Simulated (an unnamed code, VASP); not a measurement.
# In11Ga5O24 (partly crystallised 69In2O3-31Ga2O3 (mol %)) in two plane-wave programs

Wanted: the spread between two codes on one cell, functional and k mesh. The structure shown is frame 84 of the unnamed code's trajectory.

Method: plane waves, with VASP 6.6.1 beside it; single point at r2SCAN, in the unnamed code.

### Step 1. The starting structure

The cell holds 80 atoms: 22 In, 10 Ga and 48 O. Its edges and angles: a = 10.118 Å, b = 10.118 Å, c = 10.118 Å, α = 90.0°, β = 90.0°, γ = 90.0°. As first built, before any earlier steps moved the atoms: 80 atoms (22 Sc, 10 Fe, 48 O) placed at random at 3.87 g/cm^3, melted at 5000 K for 10 ps at fixed volume with the Morse and Coulomb pair potential with partial charges (Pedone, Malavasi, Menziani, Cormack and Segre, J. Phys. Chem. B 110, 11780 (2006)). Quenched from 5000 K to 300 K at 20 K/ps and fixed volume, held 10 ps at zero pressure, then minimised at fixed cell. Then Sc was replaced by In, Fe was replaced by Ga and the cell scaled by 1.027 (the potential has no terms for the new elements, so the cell is a start for a DFT relaxation).

### Step 2. The unnamed code: dynamics, r2SCAN

The unnamed code runs on its default PAW (the set named soft_2) files.

This run makes the geometry at which the two programs are then compared.

input.yaml reads:

```yaml
crystal:
  lattice:
    - [10.11761, 0.0, 0.0]
    - [0.0, 10.11761, 0.0]
    - [0.0, 0.0, 10.11761]
  atoms:
    - { symbol: In, position: [0.77305, 0.65795, 0.01991] }
    - { symbol: In, position: [0.50637, 0.95252, 0.71718] }
    - { symbol: In, position: [0.784, 0.4676, 0.25694] }
    - { symbol: In, position: [0.12475, 0.62681, 0.1679] }
    - { symbol: In, position: [0.76751, 0.13924, 0.23484] }
    - { symbol: In, position: [0.29495, 0.12393, 0.96068] }
    - { symbol: In, position: [0.77927, 0.45313, 0.74637] }
    - { symbol: In, position: [0.7845, 0.12087, 0.75978] }
    - { symbol: In, position: [0.65894, 0.8035, 0.40501] }
    - { symbol: In, position: [0.28692, 0.77624, 0.49105] }
    - { symbol: In, position: [0.02217, 0.29547, 0.03353] }
    - { symbol: In, position: [0.50057, 0.63343, 0.20093] }
    - { symbol: In, position: [0.29388, 0.94786, 0.22757] }
    - { symbol: In, position: [0.78056, 0.79434, 0.74094] }
    - { symbol: In, position: [0.50778, 0.29281, 0.72301] }
    - { symbol: In, position: [0.05208, 0.29293, 0.75257] }
    - { symbol: In, position: [0.25831, 0.12531, 0.48498] }
    - { symbol: In, position: [0.25668, 0.46307, 0.48034] }
    - { symbol: In, position: [0.96702, 0.94651, 0.32772] }
    - { symbol: In, position: [0.54766, 0.1502, 0.43218] }
    - { symbol: In, position: [0.00334, 0.94563, 0.98888] }
    - { symbol: In, position: [0.98224, 0.6371, 0.48632] }
    - { symbol: Ga, position: [0.97343, 0.28648, 0.4745] }
    - { symbol: Ga, position: [0.04481, 0.61261, 0.7723] }
    - { symbol: Ga, position: [0.29487, 0.46454, 0.96254] }
    - { symbol: Ga, position: [0.59682, 0.31601, 0.03115] }
    - { symbol: Ga, position: [0.28796, 0.78764, 0.94797] }
    - { symbol: Ga, position: [0.54413, 0.45598, 0.4461] }
    - { symbol: Ga, position: [0.59134, 0.95324, 0.0348] }
    - { symbol: Ga, position: [0.09521, 0.95145, 0.68382] }
    - { symbol: Ga, position: [0.50598, 0.62111, 0.72785] }
    - { symbol: Ga, position: [0.28434, 0.2974, 0.22376] }
    - { symbol: O, position: [0.42479, 0.78055, 0.81357] }
    - { symbol: O, position: [0.11837, 0.76203, 0.62688] }
    - { symbol: O, position: [0.40481, 0.28776, 0.53641] }
    - { symbol: O, position: [0.14272, 0.83253, 0.12047] }
    - { symbol: O, position: [0.67495, 0.94941, 0.85371] }
    - { symbol: O, position: [0.61392, 0.45289, 0.62104] }
    - { symbol: O, position: [0.39226, 0.95098, 0.0457] }
    - { symbol: O, position: [0.63984, 0.60074, 0.35599] }
    - { symbol: O, position: [0.16099, 0.63062, 0.3785] }
    - { symbol: O, position: [0.16399, 0.29402, 0.39539] }
    - { symbol: O, position: [0.62479, 0.13305, 0.086] }
    - { symbol: O, position: [0.4302, 0.46224, 0.825] }
    - { symbol: O, position: [0.33914, 0.63331, 0.08055] }
    - { symbol: O, position: [0.11361, 0.45774, 0.63243] }
    - { symbol: O, position: [0.19522, 0.29762, 0.89384] }
    - { symbol: O, position: [0.11707, 0.13993, 0.62987] }
    - { symbol: O, position: [0.35021, 0.95999, 0.57894] }
    - { symbol: O, position: [0.91319, 0.45613, 0.4152] }
    - { symbol: O, position: [0.43317, 0.12399, 0.81562] }
    - { symbol: O, position: [0.67662, 0.29796, 0.85243] }
    - { symbol: O, position: [0.6496, 0.30875, 0.34574] }
    - { symbol: O, position: [0.87404, 0.28561, 0.64869] }
    - { symbol: O, position: [0.65184, 0.99928, 0.34343] }
    - { symbol: O, position: [0.37642, 0.12582, 0.31247] }
    - { symbol: O, position: [0.9197, 0.76934, 0.90371] }
    - { symbol: O, position: [0.15827, 0.42631, 0.12768] }
    - { symbol: O, position: [0.9013, 0.95564, 0.68464] }
    - { symbol: O, position: [0.91489, 0.607, 0.15995] }
    - { symbol: O, position: [0.61597, 0.79811, 0.60921] }
    - { symbol: O, position: [0.95665, 0.14216, 0.89438] }
    - { symbol: O, position: [0.39516, 0.45492, 0.31499] }
    - { symbol: O, position: [0.6184, 0.12079, 0.62356] }
    - { symbol: O, position: [0.68079, 0.62572, 0.8365] }
    - { symbol: O, position: [0.86909, 0.79111, 0.41233] }
    - { symbol: O, position: [0.91334, 0.13494, 0.38469] }
    - { symbol: O, position: [0.1654, 0.13673, 0.12378] }
    - { symbol: O, position: [0.16143, 0.94824, 0.39326] }
    - { symbol: O, position: [0.63938, 0.49569, 0.10019] }
    - { symbol: O, position: [0.38996, 0.60298, 0.56006] }
    - { symbol: O, position: [0.87791, 0.98112, 0.14592] }
    - { symbol: O, position: [0.40323, 0.30593, 0.06391] }
    - { symbol: O, position: [0.41559, 0.79648, 0.32216] }
    - { symbol: O, position: [0.62904, 0.77936, 0.1083] }
    - { symbol: O, position: [0.17318, 0.9469, 0.86455] }
    - { symbol: O, position: [0.1834, 0.62478, 0.88854] }
    - { symbol: O, position: [0.95319, 0.44369, 0.87207] }
    - { symbol: O, position: [0.88172, 0.62201, 0.66471] }
    - { symbol: O, position: [0.85177, 0.30563, 0.14474] }
kpoints:
  mp_grid: { grid: [1, 1, 1] }
hamiltonian:
  xc: r2scan
scf:
  occupations: { method: fermi_dirac, width: 0.025 }
output:
  forces: true
md:
  timestep: 1.0
  n_steps: 84
  ensemble: nvt_nose_hoover
  temperature: 300
  initial_velocities: maxwell_boltzmann
  seed: 2637
```

Started as:

```sh
$ dft run input.yaml --threads 4 --pin off --max-ram 8192MiB --backend cpu --events-out ev --progress --plain --runs-dir out
```

Numbers of over 12 decimals in the logs are rounded to 6 here.

The log of the run:

```text
Warning: md: disabling space-group detection — thermal motion breaks the input geometry's symmetry, so no spatial operation reduces the k-mesh or symmetrises the density; time reversal is kept, so that k and −k are solved as one point where they differ and the mesh holds both, and exact exchange and, on two spinor components, a DFT+U term hold to it where the run has them: on two components no moment then forms, and  [...]
Engine: dft, aarch64-unknown-linux-gnu
Pseudopotentials: kind: paw
Pseudopotential: In, paw, valence charge 13, recommended cutoff 500 eV (meta_gga), In.paw
Pseudopotential: Ga, paw, valence charge 13, recommended cutoff 500 eV (meta_gga), Ga.paw
Pseudopotential: O, paw, valence charge 6, recommended cutoff 500 eV (meta_gga), O.paw
Functional definition: r2SCAN
  parameter k0 = 0.174
  parameter k1 = 0.065
  parameter a1 = 4.9479
  exchange = r2scan_x(k0 = k0, k1 = k1, a1 = a1)
  correlation = r2scan_c
Crystal: 80 atoms, lattice volume = 1035.700 Å³
Basis set: ecut = 500 eV, 26193 PW (Γ), exchange–correlation on 300×300×300 points (64 copies of the dense FFT grid, shifted against one another)
Bands: 432, of which v1, the nominal top of the filled ones, is band 352 counted from 1 (351 counted from 0)
Symmetry: 1 space group operations
k-points: 1
Non-local potential: In, projectors of the file, l = 0: 2, l = 1: 2, l = 2: 2, l = 3: 2
Non-local potential: Ga, projectors of the file, l = 0: 2, l = 1: 2, l = 2: 3, l = 3: 1
Non-local potential: O, projectors of the file, l = 0: 2, l = 1: 2, l = 2: 1
PAW form: soft (Blöchl's): semilocal exchange-correlation on the pseudo side does not see the compensation charge
PAW frozen core: In, regenerated for the run's functional (the file was generated under x = pbe(κ = 0.804, μ = 0.219515), c = pbe(β = 0.066725))
PAW frozen core: Ga, regenerated for the run's functional (the file was generated under x = pbe(κ = 0.804, μ = 0.219515), c = pbe(β = 0.066725))
PAW frozen core: O, regenerated for the run's functional (the file was generated under x = pbe(κ = 0.804, μ = 0.219515), c = pbe(β = 0.066725))
PAW one-centre angular grid: In, 590 points (default); XC on 289 of its mesh's 2783 points in the sphere
PAW one-centre angular grid: Ga, 590 points (default); XC on 160 Gauss nodes
PAW one-centre angular grid: O, 302 points (default); XC on 160 Gauss nodes
Initial density: superposition of atomic densities (neutral atoms: chi_scale 0, normalization atom), corrected by the library's trained network
Initial wavefunctions: pseudopotential atomic-orbital guess
Functional: x = r2scan, c = r2scan; τ floored in thin density (d = 2e-4 eV/Å³)
SCF iter   1: F=—  HF=-188668.176680 eV  |F-HF|=—  |Δ(HF+E_count)|=         —  Δρ=1.31e-2  dr2=1.25e0  dr2_τ=2.61e0  ethr=1.77e-3  ⟨swp⟩=6.0  Hψ=1605  notcnv=0  defer=1
preconditioner: auto → Resta (q_TF=auto, 2.558 Å⁻¹)  ε∞=4.1  [insulator: Δε(μ)=1.471 eV  Ē_g=17.266 eV  σ=0.025 eV  W_gap=1.00  n_scr=256 (ndim 8)  ℏωp=30.6 eV  f_vac=0.047  D(μ)=0.00/eV (n_scr^D=0)  ε∞_Penn≈4.1]
SCF iter   2: F=—  HF=-188669.209601 eV  |F-HF|=—  |Δ(HF+E_count)|=    1.03e0  Δρ=6.74e-3  dr2=2.73e-1  dr2_τ=2.05e-2  ethr=1.78e-4  ⟨swp⟩=2.0  Hψ=855  notcnv=0  defer=73
SCF iter   3: F=—  HF=-188669.194440 eV  |F-HF|=—  |Δ(HF+E_count)|=   1.52e-2  Δρ=2.00e-3  dr2=2.61e-2  dr2_τ=2.47e-3  ethr=3.87e-5  ⟨swp⟩=2.0  Hψ=510  notcnv=0  defer=49
automatic band count: iteration 3 solves 408 bands in place of 432: the levels show a gap, and the empty bands left out lie too high to hold charge; the band table lists the bands solved (type scf.n_extra_bands for more)
SCF iter   4: F=—  HF=-188669.190885 eV  |F-HF|=—  |Δ(HF+E_count)|=   3.56e-3  Δρ=5.92e-4  dr2=3.32e-3  dr2_τ=5.58e-4  ethr=3.70e-6  ⟨swp⟩=2.0  Hψ=718  notcnv=0  defer=49
SCF iter   5: F=—  HF=-188669.190574 eV  |F-HF|=—  |Δ(HF+E_count)|=   3.11e-4  Δρ=2.13e-4  dr2=3.98e-4  dr2_τ=4.68e-5  ethr=4.71e-7  ⟨swp⟩=2.0  Hψ=711  notcnv=0  defer=49
SCF iter   6: F=—  HF=-188669.190723 eV  |F-HF|=—  |Δ(HF+E_count)|=   1.49e-4  Δρ=9.46e-5  dr2=8.87e-5  dr2_τ=1.02e-5  ethr=5.66e-8  ⟨swp⟩=2.0  Hψ=680  notcnv=0  defer=49
SCF iter   7: F=—  HF=-188669.190725 eV  |F-HF|=—  |Δ(HF+E_count)|=   2.38e-6  Δρ=3.55e-5  dr2=1.22e-5  dr2_τ=1.55e-6  ethr=1.26e-8  ⟨swp⟩=2.0  Hψ=684  notcnv=0  defer=49
SCF iter   8: F=—  HF=-188669.188792 eV  |F-HF|=—  |Δ(HF+E_count)|=   1.93e-3  Δρ=1.16e-5  dr2=1.63e-6  dr2_τ=1.28e-7  ethr=1.73e-9  ⟨swp⟩=2.0  Hψ=723  notcnv=0  defer=49
[...]
md step    81: t =    81.00 fs  T =   331.0 K  F+E_penalty+E_count = -188669.68800589 eV  E_kin = 3.380198 eV  conserved = -188666.12576984 eV  (3 SCF iters)
[...]
md step    82: t =    82.00 fs  T =   329.2 K  F+E_penalty+E_count = -188669.67546634 eV  E_kin = 3.361303 eV  conserved = -188666.12574051 eV  (3 SCF iters)
[...]
md step    83: t =    83.00 fs  T =   327.9 K  F+E_penalty+E_count = -188669.66944822 eV  E_kin = 3.348813 eV  conserved = -188666.12575233 eV  (3 SCF iters)
[...]
md step    84: t =    84.00 fs  T =   327.3 K  F+E_penalty+E_count = -188669.66980350 eV  E_kin = 3.342569 eV  conserved = -188666.12580840 eV  (8 SCF iters)
iter 1 solved again at ethr=4.72e-12 eV; its pass at ethr=3.10e-3 eV (dr2=3.32e-8 eV) is discarded
SCF iter   1: F=—  HF=-188669.669804 eV  |F-HF|=—  |Δ(HF+E_count)|=         —  Δρ=1.92e-6  dr2=3.33e-8  dr2_τ=4.15e-9  ethr=4.72e-12  ⟨swp⟩=8.0  Hψ=1783  notcnv=0
preconditioner: auto → Resta (q_TF=auto, 2.558 Å⁻¹)  ε∞=4.2  [insulator: Δε(μ)=1.381 eV  Ē_g=17.179 eV  σ=0.025 eV  W_gap=1.00  n_scr=256 (ndim 8)  ℏωp=30.6 eV  f_vac=0.048  D(μ)=0.00/eV (n_scr^D=0)  ε∞_Penn≈4.2]
SCF iter   2: F=-188669.669804 eV  HF=-188669.669804 eV  |F-HF|=3.49e-10  |Δ(HF+E_count)|=   3.43e-9  Δρ=6.22e-7  dr2=4.95e-9  dr2_τ=1.25e-9  ethr=4.72e-12  ⟨swp⟩=4.0  Hψ=1150  notcnv=0
SCF 86 converged in 2 iterations: F = -188669.669804 eV  dr2 = 4.95e-9
SCF converged after 2 iterations
Free energy (F): -188669.669804 eV
Harris-Foulkes:  -188669.669804 eV  (|F-HF|=3.49e-10)
Internal energy: -188669.669804 eV  (E = F + TS)
E sigma→0 (E₀):  -188669.669804 eV
Fermi energy:    8.198462 eV
--- Per-component energies (eV) ---
  E_band       = -1268.224873
  E_kinetic    = 14981.220428
  E_local      = -60547.110234  (includes V_loc(G=0)·N_el)
  E_nonlocal   = 14825.943158
  E_hartree    = 25081.444073
  E_xc         = -8495.513761
  E_vxc        = -7910.927988  (∫ρ·V_xc dr)
  E_paw        = -120018.119880  (= ΣΔE_a)
  E_vpaw       = -13287.085210  (= ΣTr[D̂ρ^β])
  E_aug_tail   = 0.048230  (compensation charges beyond the density's cutoff)
  E_vtau       = 506.798136  (kinetic-family band-sum trace: ∫τ·v_τ [+ j·A + Jᵃ·Aᵃ] dr)
  E_ewald      = -54510.759962
  E_core_change = 13.178146  (= ΣΔE_core)
  E_smearing   = -0.000000  (= −TS)
  E_closure    = 0.000000  (closes the sum)
  Σ components = -188669.669804   (vs F -188669.669804, Δ=0.00e0)
--- Forces (eV/Å), atoms counted from 1 ---
  atom   1  In    -1.15799055    -0.69516080     0.07428646
  atom   2  In     0.42730998    -0.02350565     0.09804239
  atom   3  In    -0.15928532     0.59260472    -0.48462657
  atom   4  In    -0.73936643    -0.65120703     0.43348648
  atom   5  In    -0.35830624    -0.46110158    -0.01609614
  atom   6  In    -0.48038484    -0.44687153     0.76732975
  atom   7  In     0.66407701     0.02628452    -0.20111661
  atom   8  In    -0.22488912     0.48113985    -0.17400761
  atom   9  In    -0.00621899    -0.39054497    -0.05507740
  atom  10  In     0.24185109    -0.72100433    -0.16069640
  atom  11  In    -0.34019093    -0.08211373    -0.14090352
  atom  12  In     0.26668325    -0.87596207    -0.79876413
  atom  13  In    -0.07669206     0.39598464     0.88660855
  atom  14  In    -0.36781572    -0.42732959     0.09518034
  atom  15  In     0.52765537     0.11369339     0.15450544
  atom  16  In    -0.50538543    -0.38207726     0.02366131
  atom  17  In     0.97922748    -0.11830863     0.16598623
  atom  18  In     1.23491744    -0.10070779    -0.45370431
  atom  19  In    -1.09922172    -0.48541599     0.43822431
  atom  20  In    -0.23741247    -0.01919642     0.08258601
  atom  21  In     0.17008561     0.03950630     0.63174326
  atom  22  In     0.20438958    -0.02908915    -0.30200940
  atom  23  Ga    -0.22132402    -1.32696792    -0.08974094
  atom  24  Ga    -2.76753157    -0.04973961    -0.73183030
[...]
atom  73  O     -0.19057977    -0.47947507     0.06123318
  atom  74  O     -0.20052543     0.48741453     0.44355157
  atom  75  O      0.53130355    -1.49334366     0.69547054
  atom  76  O     -0.20978860    -0.55724188    -0.12777346
  atom  77  O      1.60169188     0.09971083     2.58521526
  atom  78  O     -0.20183268    -0.91034716     0.11632043
  atom  79  O     -0.27481074     0.58366088    -0.29446086
  atom  80  O      0.51298409    -0.10327106    -0.62722389
  max |Σ_I F_I| component: 7.39e-5 eV/Å
--- MD trajectory: 84 steps, t = 0.0 → 84.0 fs ---
  final state: T = 327.3 K   F+E_penalty+E_count = -188669.66980350 eV   E_kin = 3.342569 eV
  conserved energy: peak-to-peak 1.552e-3 eV (1.940e-5 eV/atom) over 84.0 fs
```

Elapsed: 22 min, on 4 threads of Arm Neoverse V2, shared host; peak memory 3.1 GiB.

(Part 1 of 2 ends here.)

[Lines on the potential files, build, host, timing and source positions are cut from VASP's logs without a mark.]

[Logs are printed without paths, hosts, clocks, repeated set-up lines and the standing remarks that a program may print on its own settings, such as how far it seeks lower states.]

[Hosts, paths, dates, database ids (printed as entryN), source tags and the programs' standing remarks are cut or masked in the printed files.]
